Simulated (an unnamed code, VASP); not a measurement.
**HfAl4O8 (amorphous 33HfO2-67Al2O3 (mol %)) in two plane-wave programs**

Aim: how closely do two programs agree when they are given the same cell, functional and k mesh? Of the first pair: The structure shown is the start of the unnamed-code relaxation below; VASP solves that cell, so the two are compared at the walk's first step.

Main program and level: unnamed code; plane waves, with VASP 6.6.1 beside it; PBE.

**1. The structure**

The cell holds 104 atoms: 8 Hf, 32 Al and 64 O. Its edges and angles: a = 10.677 Å, b = 10.677 Å, c = 10.677 Å, α = 90.0°, β = 90.0°, γ = 90.0°. As first built, before any earlier steps moved the atoms or strained the cell (in the runner's words): 104 atoms (8 Zr, 32 Al, 64 O) placed at random at 3.57 g/cm^3, melted at 5000 K for 10 ps at fixed volume with the Morse and Coulomb pair potential with partial charges (Pedone, Malavasi, Menziani, Cormack and Segre, J. Phys. Chem. B 110, 11780 (2006)). Quenched from 5000 K to 300 K at 50 K/ps and fixed volume, held 5 ps, then minimised at fixed cell. Then Zr was replaced by Hf (the potential has no terms for the new elements, so the cell is a start for a DFT relaxation).

**2. The unnamed code: relaxation, PBE**

The unnamed code runs on its default PAW (the set named soft_2) files.

The two programs are compared at the cell with which this relaxation starts, whose forces are those of its first step.

Contents of input.yaml:

```yaml
crystal:
  lattice:
    - [10.677, 0.0, 0.0]
    - [0.0, 10.677, 0.0]
    - [0.0, 0.0, 10.677]
  atoms:
    - { symbol: Hf, position: [0.3709, 0.51277, 0.57813] }
    - { symbol: Hf, position: [0.22439, 0.02876, 0.54895] }
    - { symbol: Hf, position: [0.7177, 0.12673, 0.29944] }
    - { symbol: Hf, position: [0.90487, 0.82738, 0.62359] }
    - { symbol: Hf, position: [0.15669, 0.74606, 0.78572] }
    - { symbol: Hf, position: [0.40609, 0.98872, 0.80763] }
    - { symbol: Hf, position: [0.66144, 0.39932, 0.26113] }
    - { symbol: Hf, position: [0.70117, 0.60797, 0.54406] }
    - { symbol: Al, position: [0.64599, 0.93344, 0.58023] }
    - { symbol: Al, position: [0.0178, 0.96627, 0.34873] }
    - { symbol: Al, position: [0.97531, 0.01769, 0.12419] }
    - { symbol: Al, position: [0.83609, 0.32497, 0.53965] }
    - { symbol: Al, position: [0.48066, 0.61963, 0.2842] }
    - { symbol: Al, position: [0.20799, 0.61938, 0.05296] }
    - { symbol: Al, position: [0.38965, 0.08974, 0.0697] }
    - { symbol: Al, position: [0.42178, 0.22937, 0.40391] }
    - { symbol: Al, position: [0.7433, 0.12986, 0.74798] }
    - { symbol: Al, position: [0.12998, 0.32786, 0.46731] }
    - { symbol: Al, position: [0.28561, 0.44835, 0.87056] }
    - { symbol: Al, position: [0.79154, 0.61168, 0.12967] }
    - { symbol: Al, position: [0.38488, 0.92737, 0.33959] }
    - { symbol: Al, position: [0.14758, 0.16886, 0.94523] }
    - { symbol: Al, position: [0.22804, 0.69851, 0.35968] }
    - { symbol: Al, position: [0.39146, 0.37607, 0.10979] }
    - { symbol: Al, position: [0.00845, 0.13895, 0.67743] }
    - { symbol: Al, position: [0.68929, 0.00297, 0.00316] }
    - { symbol: Al, position: [0.45787, 0.25873, 0.6801] }
    - { symbol: Al, position: [0.0448, 0.43836, 0.92714] }
    - { symbol: Al, position: [0.55397, 0.74135, 0.97734] }
    - { symbol: Al, position: [0.21683, 0.85789, 0.12541] }
[... 68 atom lines left out ...]
    - { symbol: O, position: [0.87636, 0.94884, 0.02546] }
    - { symbol: O, position: [0.67301, 0.50533, 0.09308] }
    - { symbol: O, position: [0.08864, 0.51939, 0.09749] }
    - { symbol: O, position: [0.26593, 0.71105, 0.19492] }
    - { symbol: O, position: [0.37697, 0.39876, 0.74734] }
    - { symbol: O, position: [0.72404, 0.79928, 0.53364] }
kpoints:
  mp_grid: { grid: [1, 1, 1] }
hamiltonian:
  xc: pbe
scf:
  occupations: { method: fermi_dirac, width: 0.025 }
output:
  forces: true
relax:
  f_tol: 0.04
  max_steps: 250
  cell: {}
```

Launch:

```bash
$ dft run input.yaml --threads 4 --pin off --max-ram 8192MiB --backend cpu --events-out ev --progress --plain --runs-dir out
```

Numbers of over 12 decimals in the logs are rounded to 6 here.

Output:

```text
Engine: dft, aarch64-unknown-linux-gnu
Pseudopotentials: kind: paw
Pseudopotential: Hf, paw, valence charge 26, recommended cutoff 420 eV (normal), Hf.paw
Pseudopotential: Al, paw, valence charge 3, recommended cutoff 420 eV (normal), Al.paw
Pseudopotential: O, paw, valence charge 6, recommended cutoff 420 eV (normal), O.paw
Functional definition: PBE
  parameter kappa = 0.804
  parameter beta = 0.066725
  exchange = pbe_x(kappa = kappa, mu = beta*pi^2/3)
  correlation = pbe_c(beta = beta)
Crystal: 104 atoms, lattice volume = 1217.160 Å³
Basis set: ecut = 420 eV, 23847 PW (Γ), exchange–correlation on 144×144×144 points (8 copies of the dense FFT grid, shifted against one another)
Bands: 448, of which v1, the nominal top of the filled ones, is band 344 counted from 1 (343 counted from 0)
Symmetry: 1 space group operations
Space group: P1 (ITA 1), of the structure as read, at distance tolerance 1.1e-4 Å
k-points: 1
Non-local potential: Hf, projectors of the file, l = 0: 3, l = 1: 2, l = 2: 2, l = 3: 3
Non-local potential: Al, projectors of the file, l = 0: 2, l = 1: 2, l = 2: 1
Non-local potential: O, projectors of the file, l = 0: 2, l = 1: 2, l = 2: 1
PAW form: soft (Blöchl's): semilocal exchange-correlation on the pseudo side does not see the compensation charge
PAW one-centre angular grid: Hf, 590 points (default); XC on 64 Gauss nodes
PAW one-centre angular grid: Al, 110 points (default); XC on 64 Gauss nodes
PAW one-centre angular grid: O, 110 points (default); XC on 64 Gauss nodes
Initial density: superposition of atomic densities (neutral atoms: chi_scale 0, normalization atom), corrected by the library's trained network
Initial wavefunctions: pseudopotential atomic-orbital guess
Functional: x = pbe(κ = 0.804, μ = 0.219515), c = pbe(β = 0.066725)
SCF iter   1: F=—  HF=-179431.881560 eV  |F-HF|=—  |Δ(HF+E_count)|=         —  Δρ=2.93e-3  dr2=1.36e-1  ethr=1.77e-3  ⟨swp⟩=6.0  Hψ=1720  notcnv=0  defer=78
preconditioner: auto → Resta (q_TF=auto, 2.481 Å⁻¹)  ε∞=4.2  [insulator: Δε(μ)=3.467 eV  Ē_g=14.830 eV  σ=0.025 eV  W_gap=1.00  n_scr=304 (ndim 8)  ℏωp=26.6 eV  f_vac=0.049  D(μ)=0.00/eV (n_scr^D=0)  ε∞_Penn≈4.2]
SCF iter   2: F=—  HF=-179431.877652 eV  |F-HF|=—  |Δ(HF+E_count)|=   3.91e-3  Δρ=1.50e-3  dr2=3.35e-2  ethr=1.97e-5  ⟨swp⟩=2.0  Hψ=832  notcnv=0  defer=100
SCF iter   3: F=—  HF=-179431.878088 eV  |F-HF|=—  |Δ(HF+E_count)|=   4.35e-4  Δρ=6.68e-4  dr2=9.94e-3  ethr=4.87e-6  ⟨swp⟩=2.0  Hψ=602  notcnv=0  defer=100
SCF iter   4: F=—  HF=-179431.877228 eV  |F-HF|=—  |Δ(HF+E_count)|=   8.59e-4  Δρ=2.26e-4  dr2=7.73e-4  ethr=1.44e-6  ⟨swp⟩=2.0  Hψ=605  notcnv=0  defer=100
SCF iter   5: F=—  HF=-179431.877307 eV  |F-HF|=—  |Δ(HF+E_count)|=   7.93e-5  Δρ=1.57e-4  dr2=2.70e-4  ethr=1.12e-7  ⟨swp⟩=2.0  Hψ=692  notcnv=0  defer=100
SCF iter   6: F=—  HF=-179431.877257 eV  |F-HF|=—  |Δ(HF+E_count)|=   5.01e-5  Δρ=3.54e-5  dr2=1.66e-5  ethr=3.92e-8  ⟨swp⟩=2.0  Hψ=692  notcnv=0  defer=100
SCF iter   7: F=—  HF=-179431.878834 eV  |F-HF|=—  |Δ(HF+E_count)|=   1.58e-3  Δρ=1.97e-5  dr2=4.34e-6  ethr=2.41e-9  ⟨swp⟩=2.0  Hψ=791  notcnv=0  defer=100
SCF iter   8: F=—  HF=-179431.878836 eV  |F-HF|=—  |Δ(HF+E_count)|=   1.94e-6  Δρ=9.81e-6  dr2=1.14e-6  ethr=6.31e-10  ⟨swp⟩=2.0  Hψ=692  notcnv=0  defer=100
SCF iter   9: F=—  HF=-179431.878837 eV  |F-HF|=—  |Δ(HF+E_count)|=   4.64e-7  Δρ=2.59e-6  dr2=1.00e-7  ethr=1.65e-10  ⟨swp⟩=2.0  Hψ=686  notcnv=0  defer=100
SCF iter  10: F=-179431.878837 eV  HF=-179431.878837 eV  |F-HF|=1.43e-9  |Δ(HF+E_count)|=   7.65e-8  Δρ=1.72e-6  dr2=3.50e-8  ethr=1.45e-11  ⟨swp⟩=4.0  Hψ=1237  notcnv=0
SCF 1 converged in 10 iterations: F = -179431.878837 eV  dr2 = 3.50e-8
  greatest PAW one-centre occupation: 0.999 electrons in one spin orbital (limit 2), on the Hf atom at site 7 (counted from 0), in its partial waves of l = 0
relax step   1: F+E_penalty+E_count = -179431.87883661 eV  Δ(F+E_penalty+E_count) = +0.000e0 eV  max|allowed force component| = 2.217e0 eV/Å  Δτ_max = 0.0000 Å  P = +1.707 GPa  Ω = 1217.160 Å³  (10 SCF iters, dr2 threshold 1.00e-7 eV, accepted)
Crystal: 104 atoms, lattice volume = 1208.730 Å³
Basis set: ecut = 420 eV, 23613 PW (Γ), exchange–correlation on 144×144×144 points (8 copies of the dense FFT grid, shifted against one another)
Initial density: handed on by an earlier stage of this run
Initial wavefunctions: those handed on with the density
iter 1 solved again at ethr=1.68e-4 eV; its pass at ethr=3.10e-3 eV (dr2=1.16e0 eV) is discarded
SCF iter   1: F=—  HF=-179433.810217 eV  |F-HF|=—  |Δ(HF+E_count)|=         —  Δρ=1.03e-2  dr2=1.16e0  ethr=1.68e-4  ⟨swp⟩=4.0  Hψ=2120  notcnv=0
preconditioner: auto → Resta (q_TF=auto, 2.484 Å⁻¹)  ε∞=4.2  [insulator: Δε(μ)=3.526 eV  Ē_g=14.881 eV  σ=0.025 eV  W_gap=1.00  n_scr=314 (ndim 8)  ℏωp=26.7 eV  f_vac=0.048  D(μ)=0.00/eV (n_scr^D=0)  ε∞_Penn≈4.2]
[...]
cell:  # Å, volume = 1210.3016 Å³
    - [10.965811, 0.00733421, 0.00912005]
    - [0.00733421, 10.468725, 0.050556]
    - [0.00912005, 0.050556, 10.543132]
  atoms:
    - { symbol: Hf, position: [0.366763, 0.512043, 0.576157] }
    - { symbol: Hf, position: [0.231273, 0.033390, 0.548729] }
    - { symbol: Hf, position: [0.724517, 0.123950, 0.312698] }
    - { symbol: Hf, position: [0.899387, 0.804852, 0.616277] }
    - { symbol: Hf, position: [0.155703, 0.758754, 0.781338] }
    - { symbol: Hf, position: [0.422203, 0.998000, 0.801377] }
    - { symbol: Hf, position: [0.644115, 0.395194, 0.259463] }
    - { symbol: Hf, position: [0.693405, 0.608013, 0.543666] }
    - { symbol: Al, position: [0.645877, 0.927047, 0.584465] }
    - { symbol: Al, position: [0.017998, 0.969024, 0.376772] }
    - { symbol: Al, position: [0.974401, 0.015140, 0.133747] }
    - { symbol: Al, position: [0.836927, 0.333703, 0.541572] }
    - { symbol: Al, position: [0.484620, 0.631653, 0.290054] }
    - { symbol: Al, position: [0.207424, 0.621042, 0.043521] }
    - { symbol: Al, position: [0.386858, 0.085392, 0.066094] }
    - { symbol: Al, position: [0.423580, 0.226012, 0.402652] }
    - { symbol: Al, position: [0.738005, 0.122449, 0.746164] }
    - { symbol: Al, position: [0.132266, 0.325157, 0.460570] }
    - { symbol: Al, position: [0.280849, 0.444920, 0.866394] }
    - { symbol: Al, position: [0.800373, 0.618549, 0.124937] }
    - { symbol: Al, position: [0.384686, 0.918686, 0.340219] }
    - { symbol: Al, position: [0.145292, 0.159494, 0.931979] }
    - { symbol: Al, position: [0.224000, 0.692329, 0.360091] }
    - { symbol: Al, position: [0.398125, 0.378562, 0.109270] }
    - { symbol: Al, position: [0.00516848, 0.127668, 0.666799] }
    - { symbol: Al, position: [0.690493, 0.010520, 0.011993] }
    - { symbol: Al, position: [0.457642, 0.256377, 0.680482] }
    - { symbol: Al, position: [0.043497, 0.445068, 0.925646] }
    - { symbol: Al, position: [0.553255, 0.757102, 0.974745] }
    - { symbol: Al, position: [0.206556, 0.858639, 0.132068] }
    - { symbol: Al, position: [0.791471, 0.289870, 0.994224] }
    - { symbol: Al, position: [0.182419, 0.195162, 0.243873] }
    - { symbol: Al, position: [0.467951, 0.715676, 0.742903] }
    - { symbol: Al, position: [0.038986, 0.551687, 0.533265] }
    - { symbol: Al, position: [0.599265, 0.473271, 0.955466] }
    - { symbol: Al, position: [0.816016, 0.508598, 0.774764] }
    - { symbol: Al, position: [0.919505, 0.680288, 0.341766] }
    - { symbol: Al, position: [0.854223, 0.820001, 0.921918] }
    - { symbol: Al, position: [0.995545, 0.420814, 0.180436] }
    - { symbol: Al, position: [0.642786, 0.826359, 0.241494] }
    - { symbol: O, position: [0.624597, 0.564141, 0.367780] }
    - { symbol: O, position: [0.064880, 0.891619, 0.204943] }
    - { symbol: O, position: [0.788108, 0.668237, 0.720329] }
    - { symbol: O, position: [0.427087, 0.815146, 0.884351] }
    - { symbol: O, position: [0.880071, 0.613705, 0.495403] }
    - { symbol: O, position: [0.182185, 0.785997, 0.981795] }
    - { symbol: O, position: [0.511150, 0.811570, 0.345439] }
    - { symbol: O, position: [0.853979, 0.198560, 0.647267] }
    - { symbol: O, position: [0.746663, 0.439121, 0.630739] }
    - { symbol: O, position: [0.767476, 0.962523, 0.695319] }
    - { symbol: O, position: [0.661888, 0.985690, 0.183660] }
    - { symbol: O, position: [0.074292, 0.319475, 0.284225] }
    - { symbol: O, position: [0.250800, 0.912747, 0.708760] }
    - { symbol: O, position: [0.938113, 0.350275, 0.032805] }
    - { symbol: O, position: [0.147190, 0.071311, 0.361304] }
    - { symbol: O, position: [0.464994, 0.466434, 0.232296] }
    - { symbol: O, position: [0.462966, 0.333849, 0.529780] }
    - { symbol: O, position: [0.512002, 0.342173, 1.000903] }
    - { symbol: O, position: [0.290615, 0.075308, 0.929983] }
    - { symbol: O, position: [0.752185, 0.144298, 0.914196] }
    - { symbol: O, position: [0.324004, 0.226352, 0.141431] }
    - { symbol: O, position: [0.863411, 0.664735, -0.016488] }
    - { symbol: O, position: [0.360404, 0.608751, 0.405312] }
    - { symbol: O, position: [0.943167, 0.829073, 0.420079] }
[...]
- { symbol: O, position: [0.575981, 0.149057, 0.727722] }
    - { symbol: O, position: [0.129712, 0.199380, 0.580984] }
    - { symbol: O, position: [0.867032, 0.957585, 0.027183] }
    - { symbol: O, position: [0.679687, 0.509661, 0.101884] }
    - { symbol: O, position: [0.085937, 0.519356, 0.083011] }
    - { symbol: O, position: [0.256917, 0.704002, 0.192628] }
    - { symbol: O, position: [0.385374, 0.393530, 0.750969] }
    - { symbol: O, position: [0.720371, 0.795357, 0.519040] }
```

Wall time 3.2 min (4 threads of Arm Neoverse V1, shared host); peak memory 1.8 GiB.

The column dr2 measures how far the density is from self-consistency, as an energy; F and HF (Harris–Foulkes) agree once it is small.

**3. VASP: single point, PBE, start cell, pair 1**

The same cell, functional, mesh and smearing now go to VASP, with its own data sets.

Lines of VASP's logs that name or quote its potential files are left out.

Contents of INCAR:

```
SYSTEM = HfAl4O8
PREC = Accurate
ENCUT = 520
EDIFF = 1E-06
NELM = 120
ISMEAR = -1
SIGMA = 0.025
LREAL = Auto
ALGO = Normal
GGA = PE
NBANDS = 352
LASPH = .TRUE.
LORBIT = 11
LWAVE = .FALSE.
LCHARG = .FALSE.
ISIF = 2
GGA_COMPAT = .FALSE.
EFERMI = MIDGAP
NCORE = 2
```

Contents of POSCAR:

```
HfAl4O8
1.0
   10.6770000000      0.0000000000      0.0000000000
    0.0000000000     10.6770000000      0.0000000000
    0.0000000000      0.0000000000     10.6770000000
Hf Al O
8 32 64
Direct
    0.3709000656      0.5127657582      0.5781305610
    0.2243888733      0.0287627611      0.5489463332
    0.7177016016      0.1267303550      0.2994380444
    0.9048702819      0.8273766039      0.6235927695
    0.1566919547      0.7460616278      0.7857169617
    0.4060878524      0.9887234242      0.8076332303
    0.6614404795      0.3993162873      0.2611314040
    0.7011707408      0.6079704037      0.5440573195
    0.6459867004      0.9334363585      0.5802285286
    0.0178046268      0.9662732977      0.3487309169
    0.9753114171      0.0176922356      0.1241921888
    0.8360869158      0.3249695607      0.5396459680
    0.4806593612      0.6196309825      0.2841996816
    0.2079891355      0.6193781025      0.0529643158
    0.3896506509      0.0897443102      0.0697012269
    0.4217757797      0.2293715463      0.4039055915
    0.7432986794      0.1298585745      0.7479816428
    0.1299803316      0.3278636321      0.4673129156
    0.2856139365      0.4483469139      0.8705628922
    0.7915425681      0.6116793107      0.1296712560
    0.3848833942      0.9273672380      0.3395897724
    0.1475789079      0.1688582935      0.9452280603
    0.2280415847      0.6985108176      0.3596796853
    0.3914582748      0.3760700571      0.1097873935
    0.0084480659      0.1389528894      0.6774281165
    0.6892853798      0.0029689988      0.0031563173
    0.4578720614      0.2587337267      0.6800974056
    0.0447972277      0.4383628360      0.9271424557
    0.5539664700      0.7413505666      0.9773438232
    0.2168305704      0.8578907933      0.1254097593
[... 68 atom lines left out ...]
    0.8763604009      0.9488433080      0.0254565889
    0.6730073991      0.5053292123      0.0930785801
    0.0886391308      0.5193874684      0.0974899316
    0.2659267585      0.7110517936      0.1949236677
    0.3769691861      0.3987636977      0.7473353938
    0.7240423340      0.7992788236      0.5336424089
```

Contents of KPOINTS:

```
Automatic mesh
0
Gamma
1 1 1
0 0 0
```

PAW data sets: Hf_pv, Al and O (PBE family, release 64).

Launch:

```bash
$ mpirun -np 8 vasp_gam
```

Output:

```text
[banner, memory and clock lines left out]
running    8 mpi-ranks, on    1 nodes
[...]
LDA part: xc-table for (Slater+PW92), standard interpolation
 POSCAR, INCAR and KPOINTS ok, starting setup
[...]
entering main loop
       N       E                     dE             d eps       ncg     rms          rms(c)
DAV:   1     0.490071688693E+04    0.49007E+04   -0.33816E+05   712   0.159E+03
DAV:   2    -0.534388947440E+03   -0.54351E+04   -0.52497E+04   864   0.396E+02
DAV:   3    -0.953765941103E+03   -0.41938E+03   -0.41627E+03   824   0.110E+02
DAV:   4    -0.962042901406E+03   -0.82770E+01   -0.82400E+01   816   0.170E+01
[...]
DAV:  17    -0.823893102847E+03    0.74730E-05   -0.47727E-05   824   0.186E-02    0.170E-02
DAV:  18    -0.823893102756E+03    0.90848E-07   -0.18963E-05   800   0.102E-02    0.133E-02
DAV:  19    -0.823893102731E+03    0.24884E-07   -0.42270E-06   752   0.547E-03
   1 F= -.82389310E+03 E0= -.82389310E+03  d E =0.000000E+00
```

From OUTCAR (step 3):

```text
  Total       26.9779973     -6.6719372      2.8933407     -1.0316933      4.5745817      0.2587767
  in kB       35.5117898     -8.7824322      3.8085743     -1.3580428      6.0216325      0.3406341
  external PRESSURE =      10.1793106 kB  Pullay stress =       0.0000000 kB

  FREE ENERGIE OF THE ION-ELECTRON SYSTEM (eV)
  ---------------------------------------------------
  free  energy   TOTEN  =      -823.8931027311 eV

  energy  without entropy=     -823.8931027311  energy(sigma->0) =     -823.89310273

[... 3 further parts left out ...]
[key lines of the parts left out:]
E-fermi :   5.1940
```

Harder data sets than Hf_pv exist (the GW ones), and pressures, volumes and forces can shift noticeably with them.

**4. Comparison**

Known differences besides the potentials themselves: the data sets hold 688 valence electrons in the unnamed code (on its default PAW (the set named soft_2) files) and 560 in VASP; the cutoff is 420 eV in the unnamed code and 520 eV in VASP (PREC = Accurate, projectors in real space). Total energies have different zeros and are not compared.

Forces on 10 of the 104 atoms, those with the largest forces and the largest differences (eV/Å; atoms numbered as in POSCAR):

| atom | unnamed code x, y, z | VASP x, y, z |
| --- | --- | --- |
| Hf3 | -0.150, -1.556, 1.756 | -0.179, -1.471, 1.736 |
| O45 | -0.019, -0.288, 0.483 | -0.197, -0.303, 0.582 |
| O52 | 0.418, -0.430, 1.601 | 0.423, -0.433, 1.618 |
| O62 | 0.904, 0.128, -1.155 | 0.921, 0.130, -1.181 |
| O64 | -0.589, -0.695, 1.352 | -0.615, -0.711, 1.469 |
| O70 | -1.153, -0.967, 0.565 | -1.171, -0.967, 0.565 |
| O77 | 0.347, 1.398, -2.217 | 0.390, 1.489, -2.376 |
| O81 | -0.191, -0.008, -0.572 | -0.299, -0.062, -0.738 |
| O94 | -0.303, -0.024, 0.387 | -0.365, -0.025, 0.569 |
| O99 | -1.485, -0.128, -1.285 | -1.518, -0.140, -1.311 |

The forces differ by 51 meV/Å r.m.s., which is 9.2 % of the r.m.s. force of 0.555 eV/Å (both taken over all components).

(Continued in part 2 of 2.)

[Lines on the potential files, build, host, timing and source positions are cut from VASP's logs without a mark.]

[Logs are printed without paths, hosts, clocks, repeated set-up lines and the standing remarks that a program may print on its own settings, such as how far it seeks lower states.]

[Hosts, paths, dates, database ids (printed as entryN), source tags and the programs' standing remarks are cut or masked in the printed files.]

[VASP runs that did not converge can be left out without a line of their own.]
